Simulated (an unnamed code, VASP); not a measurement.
# Cross-check of SiC (Moissanite 3C) between VASP and the unnamed code

One calculation is typed for both programs; each brings its own data sets. How far apart do they land? The cell is taken from a series of runs on this material, whose earlier steps may have relaxed, scaled, displaced or heated it; both programs get it as it stands.

Method: plane waves, with VASP 6.6.1 beside it; PBE, in the unnamed code.

### 1. The structure

The structure is cubic, space group F-43m (No. 216). The conventional cell has a = 4.402 Å, b = 4.402 Å, c = 4.402 Å, α = 90.00°, β = 90.00°, γ = 90.00°. Si has 4 C at 1.91 Å nearest. Nearest to C lie 4 Si at 1.91 Å. Farther neighbours are not listed.

### 2. The unnamed code: zone-centre phonons, PBE

The unnamed code runs on its default PAW (the set named soft_2) files.

Second derivatives magnify differences that forces hide, and they need a tight electronic threshold.

Contents of input.yaml:

```yaml
crystal:
  lattice:
    - [0.0, 2.2007626328, 2.2007626328]
    - [2.2007626328, 0.0, 2.2007626328]
    - [2.2007626328, 2.2007626328, 0.0]
  atoms:
    - { symbol: Si, position: [0.0, 0.0, 0.0] }
    - { symbol: C, position: [0.25, 0.25, 0.25] }
kpoints:
  mp_grid: { grid: [10, 10, 10] }
hamiltonian:
  xc: pbe
scf:
  occupations: { method: fixed }
output:
  eigenvalues: true
phonons:
  method: dfpt
  dielectric: true
  rigid_motions: translations
```

Started as:

```console
$ dft run input.yaml --threads 4 --pin off --max-ram 15360MiB --backend cpu --events-out ev --progress --plain --runs-dir out
```

Numbers of over 12 decimals in the logs are rounded to 6 here.

The log of the run:

```text
Engine: dft, x86_64-unknown-linux-gnu
Pseudopotentials: kind: paw
Pseudopotential: Si, paw, valence charge 4, recommended cutoff 420 eV (normal), Si.paw
Pseudopotential: C, paw, valence charge 4, recommended cutoff 420 eV (normal), C.paw
Functional definition: PBE
  parameter kappa = 0.804
  parameter beta = 0.066725
  exchange = pbe_x(kappa = kappa, mu = beta*pi^2/3)
  correlation = pbe_c(beta = beta)
Crystal: 2 atoms, lattice volume = 21.318 Å³
Basis set: ecut = 420 eV, 411 PW (Γ), exchange–correlation on 48×48×48 points (8 copies of the dense FFT grid, shifted against one another)
Bands: 8, of which v1, the nominal top of the filled ones, is band 4 counted from 1 (3 counted from 0)
Symmetry: 24 space group operations
k-points: 171 of 1000 (irreducible under 4 space group operations, time reversal used)
Non-local potential: Si, projectors of the file, l = 0: 2, l = 1: 2, l = 2: 2
Non-local potential: C, projectors of the file, l = 0: 2, l = 1: 2, l = 2: 1
PAW form: soft (Blöchl's): semilocal exchange-correlation on the pseudo side does not see the compensation charge
PAW one-centre angular grid: Si, 110 points (default); XC on 64 Gauss nodes
PAW one-centre angular grid: C, 110 points (default); XC on 64 Gauss nodes
Initial density: superposition of atomic densities (neutral atoms: chi_scale 0, normalization atom), corrected by the library's trained network
Initial wavefunctions: pseudopotential atomic-orbital guess
Functional: x = pbe(κ = 0.804, μ = 0.219515), c = pbe(β = 0.066725)
SCF iter   1: F=—  HF=-887.157217 eV  |F-HF|=—  |Δ(HF+E_count)|=         —  Δρ=2.55e-3  dr2=1.53e-3  ethr=1.77e-3  ⟨swp⟩=4.6  Hψ=9639  notcnv=0  defer=301
preconditioner: auto → none  [insulator: Δε(μ)=1.359 eV  Ē_g=13.767 eV  n_scr=0 (ndim 8)  ℏωp=22.7 eV  f_vac=0.000  ε∞_Penn≈3.7]
SCF iter   2: F=—  HF=-887.157034 eV  |F-HF|=—  |Δ(HF+E_count)|=   1.82e-4  Δρ=9.75e-4  dr2=1.46e-4  ethr=1.91e-5  ⟨swp⟩=2.7  Hψ=3587  notcnv=0  defer=332
SCF iter   3: F=—  HF=-887.157025 eV  |F-HF|=—  |Δ(HF+E_count)|=   8.72e-6  Δρ=3.76e-4  dr2=8.36e-6  ethr=1.83e-6  ⟨swp⟩=2.5  Hψ=2062  notcnv=0  defer=303
SCF iter   4: F=—  HF=-887.157054 eV  |F-HF|=—  |Δ(HF+E_count)|=   2.81e-5  Δρ=4.72e-5  dr2=4.84e-7  ethr=1.04e-7  ⟨swp⟩=2.1  Hψ=2213  notcnv=0  defer=59
SCF iter   5: F=—  HF=-887.157053 eV  |F-HF|=—  |Δ(HF+E_count)|=   1.26e-7  Δρ=3.34e-6  dr2=1.48e-9  ethr=6.05e-9  ⟨swp⟩=2.2  Hψ=1942  notcnv=0
SCF iter   6: F=-887.157053 eV  HF=-887.157053 eV  |F-HF|=3.19e-11  |Δ(HF+E_count)|=   1.99e-9  Δρ=4.96e-7  dr2=3.82e-11  ethr=1.25e-12  ⟨swp⟩=7.0  Hψ=7855  notcnv=0
SCF 1 converged in 6 iterations: F = -887.157053 eV  dr2 = 3.82e-11
  greatest PAW one-centre occupation: 0.642 electrons in one spin orbital (limit 2), on the C atom at site 1 (counted from 0), in its partial waves of l = 0
NSCF: frozen V_eff on 2 k-points
DFPT response loops at Γ: preconditioner auto → none (the input reference at scf.mixing.eps_inf says where Resta's filter doesn't serve); β = 0.50; Broyden in place of MSR1
── the response to a field inside a basis, on 10×10×10 k-points: an SCF that follows is theirs, and a resumed run solves both again ──
Bands: 5, of which v1, the nominal top of the filled ones, is band 4 counted from 1 (3 counted from 0)
k-points: 110 of 1000 (irreducible under 6 space group operations, time reversal used)
Initial density: handed on by an earlier stage of this run
Initial wavefunctions: pseudopotential atomic-orbital guess (no wavefunctions were taken with the density)
Eigensolver: Dense (110 Hₖ)
SCF iter   1: F=—  HF=-887.158360 eV  |F-HF|=—  |Δ(HF+E_count)|=         —  Δρ=3.63e-4  dr2=4.05e-6  ethr=1.00e-1
preconditioner: auto → none  [insulator: Δε(μ)=1.606 eV  Ē_g=10.521 eV  n_scr=0 (ndim 8)  ℏωp=22.7 eV  f_vac=0.000  ε∞_Penn≈5.7]
SCF iter   2: F=—  HF=-887.158366 eV  |F-HF|=—  |Δ(HF+E_count)|=   5.67e-6  Δρ=1.81e-4  dr2=9.95e-7  ethr=5.06e-8
SCF iter   3: F=—  HF=-887.158368 eV  |F-HF|=—  |Δ(HF+E_count)|=   2.15e-6  Δρ=3.89e-5  dr2=2.30e-7  ethr=1.24e-8
SCF iter   4: F=-887.158368 eV  HF=-887.158368 eV  |F-HF|=4.68e-10  |Δ(HF+E_count)|=   2.65e-8  Δρ=3.56e-6  dr2=9.12e-10  ethr=2.87e-9
SCF 1 converged in 4 iterations: F = -887.158368 eV  dr2 = 9.12e-10
DFPT response loops at Γ: mixed as the last ones told, above
SCF converged after 6 iterations
Free energy (F): -887.157053 eV
Harris-Foulkes:  -887.157053 eV  (|F-HF|=3.19e-11)
Internal energy: -887.157053 eV  (E = F + TS)
E sigma→0 (E₀):  -887.157053 eV
Fermi energy:    9.108560 eV
--- Per-component energies (eV) ---
  E_band       = 26.339085
  E_kinetic    = 134.126270
  E_local      = -106.227245  (includes V_loc(G=0)·N_el)
  E_nonlocal   = 51.485959
  E_hartree    = 32.352116
  E_xc         = -104.974327
  E_vxc        = -108.680851  (∫ρ·V_xc dr)
  E_paw        = -611.952193  (= ΣΔE_a)
  E_vpaw       = -9.069246  (= ΣTr[D̂ρ^β])
  E_aug_tail   = 0.000012  (compensation charges beyond the density's cutoff)
  E_ewald      = -281.967645
  E_smearing   = -0.000000  (= −TS)
  E_closure    = -0.000000  (closes the sum)
  Σ components = -887.157053   (vs F -887.157053, Δ=0.00e0)
--- Band table (eV; the first three rows and the last of 171) ---
  k-point 0: bands = ["-6.0632", "9.1086", "9.1086", "9.1086", "14.9753", "16.2143", "16.2143", "16.2143"]
  k-point 1: bands = ["-5.8724", "8.1026", "8.9757", "8.9757", "15.2827", "16.4469", "16.4527", "16.4527"]
  k-point 2: bands = ["-5.3089", "6.0110", "8.6708", "8.6708", "15.0404", "16.8169", "16.8169", "17.6082"]
  k-point 170: bands = ["-1.2189", "2.0813", "4.0638", "5.3513", "14.2148", "17.3643", "18.6965", "19.6619"]
--- Phonons (Γ-DFPT): 2 representative perturbations + reference, on 171 of 1000 k-points (Σ response iterations 6) ---
  k mesh reduced under 4 symmetry operations, with k and −k counted as one. Each operation leaves every solved perturbation unchanged. A smaller set is not considered because the run solves the response to a homogeneous field
  ASR residual: 2.585e-4 → 0.000e0 eV/Å²; symmetrization residual: 3.002e-7 eV/Å²
  ASR residual per site (eV/Å²): 1.97e-5 2.59e-4
  Γ frequencies (cm⁻¹): 0.00 0.00 0.00 761.95 761.95 761.95
  ε∞ (high-frequency dielectric tensor):
        7.045507     0.000000    -0.000000
        0.000000     7.045507     0.000000
       -0.000000     0.000000     7.045507
  ε⁰ (static dielectric tensor: ions relaxed, cell fixed):
       10.466358     0.000000    -0.000000
        0.000000    10.466358    -0.000000
       -0.000000    -0.000000    10.466358
  ε⁰ − ε∞ (ionic part):
        3.420852     0.000000    -0.000000
        0.000000     3.420852    -0.000000
       -0.000000    -0.000000     3.420852
  softest optical mode at Γ: 761.95 cm⁻¹; the repairs (sum rule, projections) moved no ω² at Γ by more than (2.43 cm⁻¹)²
  Born effective charges Z* (e; rows j = field, columns β = displacement):
    site 0:
         2.69052    0.00000   -0.00000
        -0.00000    2.69052    0.00000
         0.00000    0.00000    2.69052
    site 1:
        -2.69052   -0.00000    0.00000
         0.00000   -2.69052   -0.00000
        -0.00000   -0.00000   -2.69052
  Z* charge neutrality: 8.202e-4 e pre-enforcement
  solved inside a basis spanned on kpoints, on 10×10×10 k-points, its susceptibility summed on 14×14×14: ε∞ is read to err by 2.0e-2, Z* by 9.3e-3 e (field_mesh: kpoints solves on kpoints); Z* is corrected for what the basis lacks
  optical modes at Γ without the LO–TO term, one row a degenerate level:
      ω (cm⁻¹)  modes    IR ((D/Å)²/amu)
        761.95      3            59.5529
  optical modes at Γ + LO–TO along q̂ = [1.0000, 0.0000, 0.0000]:
      ω (cm⁻¹)  modes    IR ((D/Å)²/amu)
        761.95      2            39.7019
        928.69      1            19.8510
  optical modes at Γ + LO–TO along q̂ = [0.0000, 1.0000, 0.0000]:
      ω (cm⁻¹)  modes    IR ((D/Å)²/amu)
        761.95      2            39.7019
        928.69      1            19.8510
  optical modes at Γ + LO–TO along q̂ = [0.0000, 0.0000, 1.0000]:
      ω (cm⁻¹)  modes    IR ((D/Å)²/amu)
        761.95      2            39.7019
        928.69      1            19.8510
```

Run time: 7.5 s. Hardware: 4 threads of Intel Xeon Platinum 8259CL at 2.50GHz (Skylake/Cascade Lake), shared host; peak memory 0.52 GiB.

(Part 1 of 2 ends here.)

[Lines on the potential files, build, host, timing and source positions are cut from VASP's logs without a mark.]

[Logs are printed without paths, hosts, clocks, repeated set-up lines and the standing remarks that a program may print on its own settings, such as how far it seeks lower states.]

[Hosts, paths, dates, database ids (printed as entryN), source tags and the programs' standing remarks are cut or masked in the printed files.]

[VASP runs that did not converge can be left out without a line of their own.]
